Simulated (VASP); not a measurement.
# LuHg (Pm-3m) in VASP: single point with r2SCAN

Aim: the single point of LuHg with r2SCAN.

Everything below comes from runs of VASP 6.6.1. Logs are shortened: lines on timing, memory, paths and dates and some standing lists are left out, and cuts for length are marked.

## 1. The cell of the first run

Symmetry: Pm-3m, No. 221, cubic system. The conventional cell has a = 3.617 Å, b = 3.617 Å, c = 3.617 Å, α = 90.00°, β = 90.00°, γ = 90.00°. Lu (site symmetry m-3m) has 8 Hg at 3.13 Å and 6 Lu at 3.62 Å within 4.1 Å. Within 4.1 Å of Hg (site symmetry m-3m) lie 8 Lu at 3.13 Å and 6 Hg at 3.62 Å.

## 2. Single point, r2SCAN

The input, POSCAR:

```
LuHg
1.0
    3.6172325882      0.0000000000      0.0000000000
    0.0000000000      3.6172325882      0.0000000000
    0.0000000000      0.0000000000      3.6172325882
Lu Hg
1 1
Direct
    0.5000000000      0.5000000000      0.5000000000
    0.0000000000      0.0000000000      0.0000000000
```

The input, INCAR.step1:

```
PREC = Accurate
ENCUT = 520
ISMEAR = -1
SIGMA = 0.05
LREAL = F
LASPH = T
NELM = 80
NBANDS = 26
GGA = PE
ALGO = Normal
EDIFF = 1E-4
LWAVE = T
LCHARG = F
```

The input, INCAR.step2:

```
PREC = Accurate
ENCUT = 520
EDIFF = 1E-6
ISMEAR = -1
SIGMA = 0.05
LREAL = F
LASPH = T
NELM = 80
ALGO = Normal
ISIF = 2
LWAVE = F
LCHARG = F
METAGGA = R2SCAN
LMIXTAU = T
NBANDS = 26
ISTART = 1
```

The input, KPOINTS:

```
Automatic mesh
0
Gamma
  12 12 12
```

Potentials or basis: VASP PAW PBE potentials, release 64 (Lu, Hg).

The run is started by

```bash
$ cat potpaw_PBE.64/Lu/POTCAR potpaw_PBE.64/Hg/POTCAR > POTCAR
$ cp INCAR.step1 INCAR
$ mpirun -np 1 vasp_std > vasp.out
$ cp INCAR.step2 INCAR
$ mpirun -np 1 vasp_std > vasp.out
```

OUTCAR:

```text
PREC = Accurate
   ENCUT = 520
   EDIFF = 1E-6
   ISMEAR = -1
   LREAL = F
   LASPH = T
   NELM = 80
   ISIF = 2
   METAGGA = R2SCAN
   ISTART = 1

 ion  position               nearest neighbor table
   1  0.500  0.500  0.500-   2 3.13   2 3.13   2 3.13   2 3.13   2 3.13   2 3.13   2 3.13   2 3.13

   2  0.000  0.000  0.000-   1 3.13   1 3.13   1 3.13   1 3.13   1 3.13   1 3.13   1 3.13   1 3.13

  LATTYP: Found a simple cubic cell.
 ALAT       =     3.6172325882

  Lattice vectors:

 A1 = (   3.6172325882,   0.0000000000,   0.0000000000)
 A2 = (   0.0000000000,   3.6172325882,   0.0000000000)
 A3 = (   0.0000000000,   0.0000000000,   3.6172325882)

Analysis of symmetry for initial positions (statically):
=====================================================================
 Subroutine PRICEL returns:
 Original cell was already a primitive cell.

 Routine SETGRP: Setting up the symmetry group for a
 simple cubic supercell.

 Subroutine GETGRP returns: Found 48 space group operations
 (whereof 48 operations were pure point group operations)
 out of a pool of 48 trial point group operations.

The static configuration has the point symmetry O_h .

Analysis of symmetry for dynamics (positions and initial velocities):
=====================================================================
 Subroutine PRICEL returns:
 Original cell was already a primitive cell.

 Routine SETGRP: Setting up the symmetry group for a
 simple cubic supercell.

 Subroutine GETGRP returns: Found 48 space group operations
 (whereof 48 operations were pure point group operations)
 out of a pool of 48 trial point group operations.

The dynamic configuration has the point symmetry O_h .

 Subroutine INISYM returns: Found 48 space group operations
 (whereof 48 operations are pure point group operations),
 and found     1 'primitive' translations

----------------------------------------------------------------------------------------

                                     Primitive cell

  volume of cell :      47.3292

  direct lattice vectors                    reciprocal lattice vectors
     3.617232588  0.000000000  0.000000000     0.276454437  0.000000000  0.000000000
     0.000000000  3.617232588  0.000000000     0.000000000  0.276454437  0.000000000
     0.000000000  0.000000000  3.617232588     0.000000000  0.000000000  0.276454437
[... 73 lines left out ...]
   NGXF,Y,Z  is equivalent  to a cutoff of  25.74, 25.74, 25.74 a.u.
 SYSTEM =  unknown system
   PREC   = accura    normal or accurate (medium, high low for compatibility)
   ISTART =      1    job   : 0-new  1-cont  2-samecut
   ICHARG =      0    charge: 1-file 2-atom 10-const
   ISPIN  =      1    spin polarized calculation?
   LNONCOLLINEAR =      F non collinear calculations
   LSORBIT =      F    spin-orbit coupling
   LASPH  =      T    aspherical Exc in radial PAW
   ENCUT  =  520.0 eV  38.22 Ry    6.18 a.u.   6.73  6.73  6.73*2*pi/ulx,y,z
   NELM   =     80;   NELMIN=  2; NELMDL=  0     # of ELM steps
   EDIFF  = 0.1E-05   stopping-criterion for ELM
   LREAL  =      F    real-space projection
   EDIFFG = 0.1E-04   stopping-criterion for IOM
   NSW    =      0    number of steps for IOM
   IBRION =     -1    ionic relax: 0-MD 1-quasi-New 2-CG
   NFREE  =      0    steps in history (QN), initial steepest desc. (CG)
   ISIF   =      2    stress and relaxation
   ISYM   =      2    0-nonsym 1-usesym 2-fastsym
   POTIM  = 0.5000    time-step for ionic-motion
   TEBEG  =    0.0;   TEEND  =   0.0 temperature during run
   PSTRESS=    0.0 pullay stress
   NELECT =      37.0000    total number of electrons
   NUPDOWN=      -1.0000    fix difference up-down
   EMIN   =  10.00;   EMAX   =-10.00  energy-range for DOS
   EFERMI =   0.00;   METHOD = LEGACY
   ISMEAR =    -1;   SIGMA  =   0.05  broadening in eV -4-tet -1-fermi 0-gaus
   EFERMI_NEDOS =   21; number of points for ismear=-14 and -15
   IALGO  =     38    algorithm
   IMIX   =      4    mixing-type and parameters
     AMIX     =   0.40;   BMIX     =  1.00
     AMIX_MAG =   1.60;   BMIX_MAG =  1.00
  volume/ion in A,a.u.               =      23.66       159.70
  Fermi-wavevector in a.u.,A,eV,Ry     =   1.508108  2.849910 30.944931  2.274388
  Thomas-Fermi vector in A             =   2.618605
   LORBIT       =      0    0 simple, 1 ext, 2 COOP (PROOUT), +10 PAW based schemes
   METAGGA = R2SCAN    functional components
   LHFCALC =     F    Hartree Fock is set to
   AEXX    =    0.0000 exact exchange contribution
   IVDW    =     0    specifies the selected vdW correction
   LEPSILON=     F    determine dielectric tensor
   LRPA    =     F    only Hartree local field effects (RPA)
 non-spin polarized calculation
  energy-cutoff  :      520.00
  volume of cell :       47.33
 maximum number of plane-waves:      1328
 NGX is ok and might be reduce to    28
   NGX = 13   NGY = 13   NGZ = 13

 number of electron      37.0000001 magnetization

 Free energy of the ion-electron system (eV)
  ---------------------------------------------------
  ext. energy  EPLUGINS =         0.00000000
  ---------------------------------------------------
  free energy    TOTEN  =       -88.47911509 eV

  energy without entropy =      -88.47075984  energy(sigma->0) =      -88.47493746

 E-fermi :   3.6104     XC(G=0): -12.3064

 val. band max:        3.5647825230   @ k =   0.5000   0.2500   0.1667
 cond. band min:       3.6273703625   @ k =   0.1667   0.0000   0.0000
 fundamental gap:      0.0625878395
 Fermi energy:         3.6104096161

 k-point     1 :       0.0000    0.0000    0.0000
  band No.  band energies     occupation
      1     -55.1663      2.00000
      2     -25.0906      2.00000
      3     -25.0906      2.00000
      4     -25.0906      2.00000
      5      -5.6502      2.00000
      6      -4.8468      2.00000
[... 685 lines left out ...]
     25      11.2051      0.00000
     26      13.1947      0.00000

 [... further k-points ...]
[... 5 lines left out ...]
  --------------------------------------------------------------------------------------
  -------------------------------------------------------------------------------------
  Total        0.1506732      0.1506732      0.1506732      0.0000000     -0.0000000      0.0000000
  in kB        5.1005528      5.1005528      5.1005528      0.0000000     -0.0000000      0.0000000
  external PRESSURE =       5.1005528 kB  Pullay stress =       0.0000000 kB

 VOLUME and BASIS-vectors are now :
 -----------------------------------------------------------------------------
  energy-cutoff  :      520.00
  volume of cell :       47.33
      direct lattice vectors                 reciprocal lattice vectors
     3.617232588  0.000000000  0.000000000     0.276454437  0.000000000  0.000000000
     0.000000000  3.617232588  0.000000000     0.000000000  0.276454437  0.000000000
     0.000000000  0.000000000  3.617232588     0.000000000  0.000000000  0.276454437

 POSITION                                       TOTAL-FORCE (eV/Angst)
 -----------------------------------------------------------------------------------
      1.80862      1.80862      1.80862         0.000000      0.000000      0.000000
      0.00000      0.00000      0.00000         0.000000      0.000000      0.000000
 -----------------------------------------------------------------------------------
    total drift:                                0.000000      0.000000      0.000000

  FREE ENERGIE OF THE ION-ELECTRON SYSTEM (eV)
  ---------------------------------------------------
  free  energy   TOTEN  =       -88.4791150880 eV

  energy  without entropy=      -88.4707598372  energy(sigma->0) =      -88.47493746
```

OUTCAR.step1:

```text
PREC = Accurate
   ENCUT = 520
   ISMEAR = -1
   LREAL = F
   LASPH = T
   NELM = 80
[... 916 lines left out ...]
 -----------------------------------------------------------------------------------
      1.80862      1.80862      1.80862         0.000000      0.000000      0.000000
      0.00000      0.00000      0.00000         0.000000      0.000000      0.000000
 -----------------------------------------------------------------------------------
    total drift:                                0.000000      0.000000      0.000000

  FREE ENERGIE OF THE ION-ELECTRON SYSTEM (eV)
  ---------------------------------------------------
  free  energy   TOTEN  =        -5.5756953364 eV

  energy  without entropy=       -5.5640624959  energy(sigma->0) =       -5.56987892
```

OSZICAR.step1:

```text
N       E                     dE             d eps       ncg     rms          rms(c)
DAV:   1     0.219097480553E+03    0.21910E+03   -0.15794E+04  5904   0.455E+03
DAV:   2     0.139009553131E+02   -0.20520E+03   -0.19709E+03  4768   0.516E+02
DAV:   3    -0.508182046055E+01   -0.18983E+02   -0.18655E+02  5736   0.108E+02
DAV:   4    -0.589994682167E+01   -0.81813E+00   -0.80658E+00  5974   0.168E+01
DAV:   5    -0.592255733149E+01   -0.22611E-01   -0.22563E-01  5520   0.265E+00    0.566E+00
DAV:   6    -0.561481451880E+01    0.30774E+00   -0.80256E-01  5838   0.896E+00    0.360E+00
DAV:   7    -0.558484297527E+01    0.29972E-01   -0.83235E-02  5790   0.331E+00    0.176E+00
DAV:   8    -0.557544766268E+01    0.93953E-02   -0.20318E-02  6586   0.121E+00    0.161E-01
DAV:   9    -0.557562235061E+01   -0.17469E-03   -0.13375E-03  6274   0.637E-01    0.104E-01
DAV:  10    -0.557569533645E+01   -0.72986E-04   -0.11973E-04  3670   0.136E-01
   1 F= -.55756953E+01 E0= -.55698789E+01  d E =-.116328E-01
```

Wall time 3.3 min (1 thread of Intel Xeon 6975P-C (Granite Rapids), shared host); peak memory 0.26 GiB.

What came out:

| Item | Value |
| --- | --- |
| Free energy | -88.4791 eV |
| Pressure | 0.5 GPa |

Caveat: the PAW data sets were made with another functional, which shifts forces and pressure a little; spin-orbit coupling is left out, which moves the levels of the heavy elements.
